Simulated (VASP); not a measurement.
# SrMg (Pm-3m) in VASP: a series of runs, part 3 of 3

VASP 6.6.1. The steps go on from the part before.

**6. Single point, PBEsol (strain along c alone, the other axes held, atoms relaxed: -3.0 %)**

The input, INCAR:

```
PREC = Accurate ; ENCUT = 520
EDIFF = 1E-6 ; ISMEAR = 0
SIGMA = 0.1 ; LREAL = F
LASPH = T ; NELM = 60
ALGO = Normal ; ISIF = 2
LWAVE = F ; LCHARG = F
GGA = PS ; NBANDS = 13
```

The input, KPOINTS:

```
regular mesh
0
Gamma
  10 10 10
```

The input, POSCAR:

```
SrMg
1.0
    4.1287432747      0.0000000000      0.0000000000
    0.0000000000      4.1287432747      0.0000000000
    0.0000000000      0.0000000000      4.0048809765
Sr Mg
1 1
Direct
    0.5000000000      0.5000000000      0.5000000000
    0.0000000000      0.0000000000      0.0000000000
```

Potentials or basis: VASP PAW PBE potentials, release 64 (Sr_sv, Mg).

Started as:

```console
> cat potpaw_PBE.64/Sr_sv/POTCAR potpaw_PBE.64/Mg/POTCAR > POTCAR
> mpirun -np 1 vasp_std > vasp.out
```

OUTCAR:

```text
PREC = Accurate
   ENCUT = 520
   EDIFF = 1E-6
   ISMEAR = 0
   LREAL = F
   LASPH = T
   NELM = 60
   ISIF = 2
   GGA = PS

 ion  position               nearest neighbor table
   1  0.500  0.500  0.500-   2 3.54   2 3.54   2 3.54   2 3.54   2 3.54   2 3.54   2 3.54   2 3.54

   2  0.000  0.000  0.000-   1 3.54   1 3.54   1 3.54   1 3.54   1 3.54   1 3.54   1 3.54   1 3.54

  LATTYP: Found a simple tetragonal cell.
 ALAT       =     4.1287432747
 C/A-ratio  =     0.9700000000

[... 574 lines left out ...]

------------------------ aborting loop because EDIFF is reached ----------------------------------------

  FORCE on cell =-STRESS in cart. coord.  units (eV):
  Direction    XX          YY          ZZ          XY          YZ          ZX
  --------------------------------------------------------------------------------------
  -------------------------------------------------------------------------------------
  Total        0.2318674      0.2318674      0.4741851      0.0000000      0.0000000      0.0000000
  in kB        5.4415795      5.4415795     11.1284088      0.0000000      0.0000000      0.0000000
  external PRESSURE =       7.3371892 kB  Pullay stress =       0.0000000 kB

 VOLUME and BASIS-vectors are now :
 -----------------------------------------------------------------------------
  energy-cutoff  :      520.00
  volume of cell :       68.27
      direct lattice vectors                 reciprocal lattice vectors
     4.128743275  0.000000000  0.000000000     0.242204451  0.000000000  0.000000000
     0.000000000  4.128743275  0.000000000     0.000000000  0.242204451  0.000000000
     0.000000000  0.000000000  4.004880976     0.000000000  0.000000000  0.249695311

 POSITION                                       TOTAL-FORCE (eV/Angst)
 -----------------------------------------------------------------------------------
      2.06437      2.06437      2.00244         0.000000      0.000000      0.000000
      0.00000      0.00000      0.00000         0.000000      0.000000      0.000000
 -----------------------------------------------------------------------------------
    total drift:                                0.000000     -0.000000     -0.000000

  FREE ENERGIE OF THE ION-ELECTRON SYSTEM (eV)
  ---------------------------------------------------
  free  energy   TOTEN  =        -3.6857246947 eV

  energy  without entropy=       -3.6776042004  energy(sigma->0) =       -3.68166445
```

OSZICAR:

```text
N       E                     dE             d eps       ncg     rms          rms(c)
DAV:   1     0.459207918597E+02    0.45921E+02   -0.55310E+03  3284   0.759E+02
DAV:   2    -0.628686962035E+00   -0.46549E+02   -0.45302E+02  4182   0.161E+02
DAV:   3    -0.362799532627E+01   -0.29993E+01   -0.29815E+01  5719   0.310E+01
DAV:   4    -0.371111705201E+01   -0.83122E-01   -0.83084E-01  4182   0.404E+00
DAV:   5    -0.371309235334E+01   -0.19753E-02   -0.19751E-02  4870   0.490E-01    0.163E+01
DAV:   6    -0.369472880500E+01    0.18364E-01   -0.17680E-02  3931   0.107E+00    0.907E+00
DAV:   7    -0.368612154959E+01    0.86073E-02   -0.26026E-02  3927   0.132E+00    0.394E-01
DAV:   8    -0.368570133191E+01    0.42022E-03   -0.21220E-03  5102   0.267E-01    0.105E-01
DAV:   9    -0.368571757884E+01   -0.16247E-04   -0.28827E-05  4332   0.403E-02    0.242E-02
DAV:  10    -0.368572479504E+01   -0.72162E-05   -0.79638E-06  5129   0.176E-02    0.615E-03
DAV:  11    -0.368572469472E+01    0.10033E-06   -0.89549E-08  2588   0.201E-03
   1 F= -.36857247E+01 E0= -.36816644E+01  d E =-.812049E-02
```

stdout:

```text
POSCAR found type information on POSCAR SrMg
 POSCAR found :  2 types and       2 ions
 scaLAPACK will be used
 -----------------------------------------------------------------------------
|                                                                             |
|                                                                             |
|     You enforced a specific xc type in the INCAR file but a different       |
|     I HOPE YOU KNOW WHAT YOU ARE DOING!                                     |
|                                                                             |
 -----------------------------------------------------------------------------

 LDA part: xc-table for (Slater+PW92), standard interpolation
 POSCAR, INCAR and KPOINTS ok, starting setup
 FFT: planning ... GRIDC
 FFT: planning ... GRID_SOFT
 FFT: planning ... GRID
 WAVECAR not read
 entering main loop
```

It took 40 s on 1 thread of AMD EPYC 9R45 (Zen 5), shared host; peak memory 0.24 GiB.

Results:

```yaml
Free_energy: -3.6857 eV
Pressure: 0.7 GPa
Band_gap_on_the_k_mesh: none (metal or under the smearing width)
```

Levels at points of the mesh, in eV from the Fermi level:
```
           k point  band 2  band 3  band 4  band 5  band 6  band 7  band 8  band 9  band 10  band 11
(0.00, 0.00, 0.00)  -17.71  -17.71  -17.70   -4.93    0.76    0.82    3.76    3.76     4.27     4.60
(0.50, 0.00, 0.00)  -17.89  -17.70  -17.68   -2.70   -2.35    1.67    2.15    2.52     5.13     5.14
(0.50, 0.50, 0.00)  -17.86  -17.86  -17.67   -2.27   -0.04   -0.04    0.26    3.33     3.33     5.94
(0.00, 0.00, 0.50)  -17.92  -17.69  -17.69   -2.54   -2.26    1.76    2.16    2.16     5.02     5.09
(0.50, 0.00, 0.50)  -17.90  -17.85  -17.68   -2.16    0.02    0.10    0.38    3.00     3.11     5.98
(0.50, 0.50, 0.50)  -17.87  -17.83  -17.83   -0.62   -0.62   -0.58    0.80    3.29     3.29     3.37
```

Caveat: the PAW data sets were made with another functional, which shifts forces and pressure a little.

**7. Summary**

| task | cell | k mesh | cutoff (eV) | gap on the mesh (eV) | pressure (GPa) | relaxed volume (Å³/atom) |
| --- | --- | --- | --- | --- | --- | --- |
| single point | Pm-3m, 35.19 Å³/atom | 12 × 12 × 12 | 520 | none | 0.0 | - |
| relaxation of cell and atoms | relaxed | 12 × 12 × 12 | 600 | none | 0.0 | 35.24 |
| single point | Pm-3m, 35.19 Å³/atom | 10 × 10 × 10 | 520 | none | 0.1 | - |
| relaxation of cell and atoms | relaxed | 10 × 10 × 10 | 600 | none | 0.0 | 35.26 |
| single point | strain along c alone, the other axes held, atoms relaxed: -3.0 % | 10 × 10 × 10 | 520 | none | 0.7 | - |

Alike in all rows: level PBEsol; potentials or basis VASP PAW PBE potentials, release 64 (Sr_sv, Mg); no spin polarisation; smearing gaussian 0.1 eV.

Caveats: the PAW data sets were made with another functional, which shifts forces and pressure a little; the volume moved by over 15 % at a fixed basis, so the end points are rough (some runs); the volume moved by +19 % from the deposited cell, more than functionals usually miss (some runs).

Absolute energies hang on the potentials; compare differences alone.
